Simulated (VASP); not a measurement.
# GdBi2BrO4 (P4/mmm) in VASP: single point with LDA+U

Aim: the single point of GdBi2BrO4 with LDA+U.

All numbers are computed with VASP 6.6.1; they aren't measurements. Logs are shortened: lines on timing, memory, paths and dates and some standing lists are left out, and cuts for length are marked.

## Step 1: The cell of the first run

The structure is tetragonal, space group P4/mmm (No. 123). The conventional cell has a = 3.896 Å, b = 3.896 Å, c = 9.172 Å, α = 90.00°, β = 90.00°, γ = 90.00°. Gd (site symmetry 4/mmm) has 8 O at 2.40 Å within 3.2 Å. Within 3.0 Å of Bi (site symmetry 4mm) lie 4 O at 2.24 Å. Br (site symmetry 4/mmm) has 8 Bi at 3.45 Å and 8 O at 3.73 Å and 4 Br at 3.90 Å and 2 Gd at 4.59 Å within 4.6 Å. O (site symmetry 2mm) has 2 Bi at 2.24 Å and 2 Gd at 2.40 Å and 5 O at 2.75 to 2.81 Å within 3.0 Å.

## Step 2: Single point, LDA+U, collinear spin, ferromagnetic start

Contents of INCAR:

```
SYSTEM = GdBi2BrO4
ALGO = Normal
EDIFF = 1E-6
ENCUT = 910
GGA = CA
GGA_COMPAT = .False.
ISIF = 2
ISMEAR = 0
ISPIN = 2
LASPH = .True.
LCHARG = .False.
LDAU = .True.
LDAUJ = 0.7 0 0 0
LDAUL = 3 -1 -1 -1
LDAUPRINT = 1
LDAUTYPE = 1
LDAUU = 2 0 0 0
LMAXMIX = 6
LORBIT = 11
LREAL = .False.
LWAVE = .False.
MAGMOM = 7 0 0 0 0 0 0 0
NBANDS = 54
NELM = 200
PREC = Accurate
SIGMA = 0.05
```

Contents of KPOINTS:

```
k-points
0
Gamma
  5 5 2
  0 0 0
```

Contents of POSCAR:

```
GdBi2BrO4
1.0
    3.8957999300      0.0000000000      0.0000000000
    0.0000000000      3.8957999300      0.0000000000
    0.0000000000      0.0000000000      9.1719998400
Gd Bi Br O
1 2 1 4
Direct
    0.0000000000      0.0000000000      0.0000000000
    0.5000000000      0.5000000000      0.7265000000
    0.5000000000      0.5000000000      0.2735000000
    0.0000000000      0.0000000000      0.5000000000
    0.5000000000      0.0000000000      0.8470000000
    0.0000000000      0.5000000000      0.8470000000
    0.5000000000      0.0000000000      0.1530000000
    0.0000000000      0.5000000000      0.1530000000
```

Potentials or basis: VASP PAW PBE potentials, release 64 (Gd, Bi_d, Br, O_h).

On the command line:

```
cat potpaw_PBE.64/Gd/POTCAR potpaw_PBE.64/Bi_d/POTCAR potpaw_PBE.64/Br/POTCAR potpaw_PBE.64/O_h/POTCAR > POTCAR
mpirun -np 1 vasp_std > vasp.out
```

OUTCAR:

```text
SYSTEM = GdBi2BrO4
   EDIFF = 1E-6
   ENCUT = 910
   GGA = CA
   ISIF = 2
   ISMEAR = 0
   ISPIN = 2
   LASPH = .True.
   LORBIT = 11
   LREAL = .False.
   NELM = 200
   PREC = Accurate

 ion  position               nearest neighbor table
   1  0.000  0.000  0.000-   5 2.40   6 2.40   7 2.40   8 2.40   6 2.40   8 2.40   5 2.40   7 2.40
                             2 3.73   3 3.73   2 3.73   3 3.73   2 3.73   3 3.73   2 3.73   3 3.73
   2  0.500  0.500  0.727-   5 2.24   6 2.24   5 2.24   6 2.24   1 3.73   1 3.73   1 3.73   1 3.73

   3  0.500  0.500  0.273-   7 2.24   8 2.24   7 2.24   8 2.24   1 3.73   1 3.73   1 3.73   1 3.73

   4  0.000  0.000  0.500-
   5  0.500  0.000  0.847-   2 2.24   2 2.24   1 2.40   1 2.40
   6  0.000  0.500  0.847-   2 2.24   2 2.24   1 2.40   1 2.40
   7  0.500  0.000  0.153-   3 2.24   3 2.24   1 2.40   1 2.40
   8  0.000  0.500  0.153-   3 2.24   3 2.24   1 2.40   1 2.40

  LATTYP: Found a simple tetragonal cell.
 ALAT       =     3.8957999300
 C/A-ratio  =     2.3543303057

  Lattice vectors:

 A1 = (   3.8957999300,   0.0000000000,   0.0000000000)
 A2 = (   0.0000000000,   3.8957999300,   0.0000000000)
 A3 = (   0.0000000000,   0.0000000000,   9.1719998400)

Analysis of symmetry for initial positions (statically):
=====================================================================
 Subroutine PRICEL returns:
 Original cell was already a primitive cell.

 Routine SETGRP: Setting up the symmetry group for a
 simple tetragonal supercell.

 Subroutine GETGRP returns: Found 16 space group operations
 (whereof 16 operations were pure point group operations)
 out of a pool of 16 trial point group operations.

The static configuration has the point symmetry D_4h.

Analysis of symmetry for dynamics (positions and initial velocities):
=====================================================================
 Subroutine PRICEL returns:
 Original cell was already a primitive cell.

 Routine SETGRP: Setting up the symmetry group for a
 simple tetragonal supercell.

 Subroutine GETGRP returns: Found 16 space group operations
 (whereof 16 operations were pure point group operations)
 out of a pool of 16 trial point group operations.

The dynamic configuration has the point symmetry D_4h.

Analysis of structural, dynamic, and magnetic symmetry:
=====================================================================
 Subroutine PRICEL returns:
 Original cell was already a primitive cell.

 Routine SETGRP: Setting up the symmetry group for a
 simple tetragonal supercell.

 Subroutine GETGRP returns: Found 16 space group operations
 (whereof 16 operations were pure point group operations)
 out of a pool of 16 trial point group operations.

The overall configuration has the point symmetry D_4h.

 Subroutine INISYM returns: Found 16 space group operations
 (whereof 16 operations are pure point group operations),
 and found     1 'primitive' translations

----------------------------------------------------------------------------------------

                                     Primitive cell

  volume of cell :     139.2058

  direct lattice vectors                    reciprocal lattice vectors
     3.895799930  0.000000000  0.000000000     0.256686693  0.000000000  0.000000000
     0.000000000  3.895799930  0.000000000     0.000000000  0.256686693  0.000000000
     0.000000000  0.000000000  9.171999840     0.000000000  0.000000000  0.109027477

  length of vectors
     3.895799930  3.895799930  9.171999840     0.256686693  0.256686693  0.109027477

  position of ions in fractional coordinates (direct lattice)
[... 114 lines left out ...]
 Gauss-broadening in eV      SIGMA  =   0.05
  energy-cutoff  :      910.00
  volume of cell :      139.21
 maximum number of plane-waves:      8745
 NGX is ok and might be reduce to    40
   NGX = 19   NGY = 19   NGZ = 45

atom =   1  type =  1  l = 3

 onsite density matrix

spin component  1

  0.9906  0.0000 -0.0005  0.0000  0.0000 -0.0000  0.0000
  0.0000  0.9899  0.0000  0.0000 -0.0000 -0.0000 -0.0000
 -0.0005  0.0000  0.9911 -0.0000  0.0000  0.0000 -0.0000
  0.0000  0.0000 -0.0000  0.9915  0.0000 -0.0000  0.0000
  0.0000 -0.0000  0.0000  0.0000  0.9911 -0.0000  0.0005
 -0.0000 -0.0000  0.0000 -0.0000 -0.0000  1.0001  0.0000
  0.0000 -0.0000 -0.0000  0.0000  0.0005  0.0000  0.9906

spin component  2

  0.0101  0.0000 -0.0034 -0.0000 -0.0000 -0.0000 -0.0000
  0.0000  0.0058 -0.0000  0.0000 -0.0000  0.0000  0.0000
 -0.0034 -0.0000  0.0107  0.0000 -0.0000  0.0000  0.0000
 -0.0000  0.0000  0.0000  0.0135  0.0000  0.0000  0.0000
 -0.0000 -0.0000 -0.0000  0.0000  0.0107  0.0000  0.0034
 -0.0000  0.0000  0.0000  0.0000  0.0000  0.0397  0.0000
 -0.0000  0.0000  0.0000  0.0000  0.0034  0.0000  0.0101

 occupancies and eigenvectors

  o =  0.0058  v =  0.0000  0.0000  0.0000  0.0000  0.0000  0.0000  0.0000  0.0000 -1.0000 -0.0000 -0.0000 -0.0000  0.0000  0.0000      0.0000  0.0000  0.0000  0.0000  0.0000  0.0000  0.0000  0.0000  0.0000  0.0000  0.0000  0.0000  0.0000  0.0000
  o =  0.0070  v =  0.0000  0.0000  0.0000  0.0000  0.0000  0.0000  0.0000 -0.7405  0.0000 -0.6720 -0.0000 -0.0000 -0.0000 -0.0000      0.0000  0.0000  0.0000  0.0000  0.0000  0.0000  0.0000  0.0000  0.0000  0.0000  0.0000  0.0000  0.0000  0.0000
  o =  0.0070  v =  0.0000  0.0000  0.0000  0.0000  0.0000  0.0000  0.0000  0.0000 -0.0000  0.0000 -0.0000  0.6720 -0.0000 -0.7405      0.0000  0.0000  0.0000  0.0000  0.0000  0.0000  0.0000  0.0000  0.0000  0.0000  0.0000  0.0000  0.0000  0.0000
  o =  0.0135  v =  0.0000  0.0000  0.0000  0.0000  0.0000  0.0000  0.0000  0.0000 -0.0000  0.0000 -1.0000  0.0000  0.0000  0.0000      0.0000  0.0000  0.0000  0.0000  0.0000  0.0000  0.0000  0.0000  0.0000  0.0000  0.0000  0.0000  0.0000  0.0000
  o =  0.0138  v =  0.0000  0.0000  0.0000  0.0000  0.0000  0.0000  0.0000 -0.6720  0.0000  0.7405  0.0000  0.0000  0.0000  0.0000      0.0000  0.0000  0.0000  0.0000  0.0000  0.0000  0.0000  0.0000  0.0000  0.0000  0.0000  0.0000  0.0000  0.0000
  o =  0.0138  v =  0.0000  0.0000  0.0000  0.0000  0.0000  0.0000  0.0000  0.0000  0.0000  0.0000 -0.0000 -0.7405 -0.0000 -0.6720      0.0000  0.0000  0.0000  0.0000  0.0000  0.0000  0.0000  0.0000  0.0000  0.0000  0.0000  0.0000  0.0000  0.0000
  o =  0.0397  v =  0.0000  0.0000  0.0000  0.0000  0.0000  0.0000  0.0000  0.0000 -0.0000 -0.0000 -0.0000  0.0000 -1.0000 -0.0000      0.0000  0.0000  0.0000  0.0000  0.0000  0.0000  0.0000  0.0000  0.0000  0.0000  0.0000  0.0000  0.0000  0.0000
  o =  0.9899  v =  0.0000 -1.0000  0.0000  0.0000  0.0000  0.0000 -0.0000  0.0000  0.0000  0.0000  0.0000  0.0000  0.0000  0.0000      0.0000  0.0000  0.0000  0.0000  0.0000  0.0000  0.0000  0.0000  0.0000  0.0000  0.0000  0.0000  0.0000  0.0000
  o =  0.9903  v =  0.8385  0.0000  0.5449  0.0000 -0.0014  0.0000  0.0022  0.0000  0.0000  0.0000  0.0000  0.0000  0.0000  0.0000      0.0000  0.0000  0.0000  0.0000  0.0000  0.0000  0.0000  0.0000  0.0000  0.0000  0.0000  0.0000  0.0000  0.0000
  o =  0.9903  v =  0.0022  0.0000  0.0014 -0.0000  0.5449 -0.0000 -0.8385  0.0000  0.0000  0.0000  0.0000  0.0000  0.0000  0.0000      0.0000  0.0000  0.0000  0.0000  0.0000  0.0000  0.0000  0.0000  0.0000  0.0000  0.0000  0.0000  0.0000  0.0000
  o =  0.9914  v = -0.5449  0.0000  0.8385 -0.0000  0.0001 -0.0000  0.0000  0.0000  0.0000  0.0000  0.0000  0.0000  0.0000  0.0000      0.0000  0.0000  0.0000  0.0000  0.0000  0.0000  0.0000  0.0000  0.0000  0.0000  0.0000  0.0000  0.0000  0.0000
  o =  0.9914  v = -0.0000 -0.0000  0.0001  0.0000 -0.8385  0.0000 -0.5449  0.0000  0.0000  0.0000  0.0000  0.0000  0.0000  0.0000      0.0000  0.0000  0.0000  0.0000  0.0000  0.0000  0.0000  0.0000  0.0000  0.0000  0.0000  0.0000  0.0000  0.0000
  o =  0.9915  v = -0.0000 -0.0000  0.0000 -1.0000 -0.0000 -0.0000 -0.0000  0.0000  0.0000  0.0000  0.0000  0.0000  0.0000  0.0000      0.0000  0.0000  0.0000  0.0000  0.0000  0.0000  0.0000  0.0000  0.0000  0.0000  0.0000  0.0000  0.0000  0.0000
  o =  1.0001  v =  0.0000 -0.0000 -0.0000  0.0000 -0.0000 -1.0000 -0.0000  0.0000  0.0000  0.0000  0.0000  0.0000  0.0000  0.0000      0.0000  0.0000  0.0000  0.0000  0.0000  0.0000  0.0000  0.0000  0.0000  0.0000  0.0000  0.0000  0.0000  0.0000

 number of electron      79.0000006 magnetization       7.0000004

 Free energy of the ion-electron system (eV)
  ---------------------------------------------------
  ext. energy  EPLUGINS =         0.00000000
  ---------------------------------------------------
  free energy    TOTEN  =       -62.21385344 eV

  energy without entropy =      -62.21385344  energy(sigma->0) =      -62.21385344

 E-fermi :   4.5317     XC(G=0): -10.8862

 val. band max:        4.1906267394   @ k =   0.4000   0.0000   0.5000
 cond. band min:       5.3583489348   @ k =   0.0000   0.0000   0.0000
 fundamental gap:      1.1677221953
 Fermi energy:         4.5316652035

 spin component 1

 k-point     1 :       0.0000    0.0000    0.0000
  band No.  band energies     occupation
      1     -37.9194      1.00000
      2     -17.7607      1.00000
      3     -17.7570      1.00000
      4     -17.6085      1.00000
      5     -17.5983      1.00000
      6     -17.5966      1.00000
[... 637 lines left out ...]
     50      10.5122      0.00000
     51      10.6971      0.00000
 Fermi energy:         4.5316652035

 spin component 2

 k-point     1 :       0.0000    0.0000    0.0000
  band No.  band energies     occupation
      1     -35.0915      1.00000
      2     -17.7596      1.00000
      3     -17.7559      1.00000
      4     -17.6079      1.00000
      5     -17.5969      1.00000
      6     -17.5947      1.00000
[... 637 lines left out ...]
     50      10.6545      0.00000
     51      11.2794      0.00000
 [bands above 51 left out]

------------------------ aborting loop because EDIFF is reached ----------------------------------------

  FORCE on cell =-STRESS in cart. coord.  units (eV):
  Direction    XX          YY          ZZ          XY          YZ          ZX
  --------------------------------------------------------------------------------------
  -------------------------------------------------------------------------------------
  Total       -3.5380033     -3.5380033     -3.2065904      0.0000000      0.0000000     -0.0000000
  in kB      -40.7203489    -40.7203489    -36.9059802      0.0000000      0.0000000     -0.0000000
  external PRESSURE =     -39.4488927 kB  Pullay stress =       0.0000000 kB

 VOLUME and BASIS-vectors are now :
 -----------------------------------------------------------------------------
  energy-cutoff  :      910.00
  volume of cell :      139.21
      direct lattice vectors                 reciprocal lattice vectors
     3.895799930  0.000000000  0.000000000     0.256686693  0.000000000  0.000000000
     0.000000000  3.895799930  0.000000000     0.000000000  0.256686693  0.000000000
     0.000000000  0.000000000  9.171999840     0.000000000  0.000000000  0.109027477

 POSITION                                       TOTAL-FORCE (eV/Angst)
 -----------------------------------------------------------------------------------
      0.00000      0.00000      0.00000         0.000000      0.000000      0.000000
      1.94790      1.94790      6.66346         0.000000     -0.000000      0.276545
      1.94790      1.94790      2.50854         0.000000      0.000000     -0.276545
      0.00000      0.00000      4.58600         0.000000      0.000000      0.000000
      1.94790      0.00000      7.76868         0.000000     -0.000000      0.012189
      0.00000      1.94790      7.76868        -0.000000     -0.000000      0.012189
      1.94790      0.00000      1.40332         0.000000     -0.000000     -0.012189
      0.00000      1.94790      1.40332        -0.000000      0.000000     -0.012189
 -----------------------------------------------------------------------------------
    total drift:                               -0.000000      0.000000     -0.000000

  FREE ENERGIE OF THE ION-ELECTRON SYSTEM (eV)
  ---------------------------------------------------
  free  energy   TOTEN  =       -62.2138534440 eV

  energy  without entropy=      -62.2138534440  energy(sigma->0) =      -62.21385344

 total charge

# of ion       s       p       d       f       tot
--------------------------------------------------
    1        2.023   5.638   0.427   7.036  15.124
    2        1.594   0.961  10.038   0.000  12.593
    3        1.594   0.961  10.038   0.000  12.593
    4        1.603   3.209   0.009   0.000   4.821
    5        1.036   2.300   0.000   0.000   3.335
    6        1.036   2.300   0.000   0.000   3.335
    7        1.036   2.300   0.000   0.000   3.335
    8        1.036   2.300   0.000   0.000   3.335
--------------------------------------------------
tot         10.956  19.968  20.511   7.036  58.472

 magnetization (x)

# of ion       s       p       d       f       tot
--------------------------------------------------
    1       -0.004  -0.063   0.030   6.840   6.804
    2       -0.000   0.003  -0.000   0.000   0.002
    3       -0.000   0.003  -0.000   0.000   0.002
    4        0.000   0.000   0.000   0.000   0.001
    5        0.000   0.001   0.000   0.000   0.001
    6        0.000   0.001   0.000   0.000   0.001
    7        0.000   0.001   0.000   0.000   0.001
    8        0.000   0.001   0.000   0.000   0.001
--------------------------------------------------
tot         -0.004  -0.053   0.030   6.840   6.814
```

Wall time 17 min (1 thread of Intel Xeon Platinum 8488C (Sapphire Rapids), shared host); peak memory 0.57 GiB.

Results:

```yaml
Free_energy: -62.2139 eV
Pressure: -3.9 GPa
Largest_force: 0.277 eV/Å
Band_gap_on_the_k_mesh: 1.17 eV (least direct gap 1.45 eV)
Net_moment: 7.00 μB per cell
Site_moments: Gd +6.80; Bi +0.00; Br +0.00; O +0.00 μB
Valence_electrons_inside_the_program's_atomic_spheres: Gd 15.12; Bi 12.59; Br 4.82; O 3.33
```

Forces on the atoms (eV/Å):
```
Gd   0.000  0.000  0.000
Bi   0.000  0.000  0.277
Bi   0.000  0.000 -0.277
Br   0.000  0.000  0.000
O    0.000  0.000  0.012
O    0.000  0.000  0.012
O    0.000  0.000 -0.012
O    0.000  0.000 -0.012
```

Eigenvalues of the final occupation matrices:
| site | spin | trace | eigenvalues |
| --- | --- | --- | --- |
| site 1 f | 1 | 6.94 | 0.99 0.99 0.99 0.99 0.99 0.99 1.00 |
| site 1 f | 2 | 0.10 | 0.01 0.01 0.01 0.01 0.01 0.01 0.04 |

Caveat: the cutoff is under 1.25 times the usual one of these potentials, so pressure, stress and relaxed cells hold a basis-set (Pulay) error; the cell stands under tension; the PAW data sets were made with another functional, which shifts forces and pressure a little; spin-orbit coupling is left out, which moves the levels of the heavy elements; an odd mesh through Γ misses points on the zone boundary, where band edges can lie; a cell with one magnetic atom can't hold antiferromagnetic order, which such compounds often take.
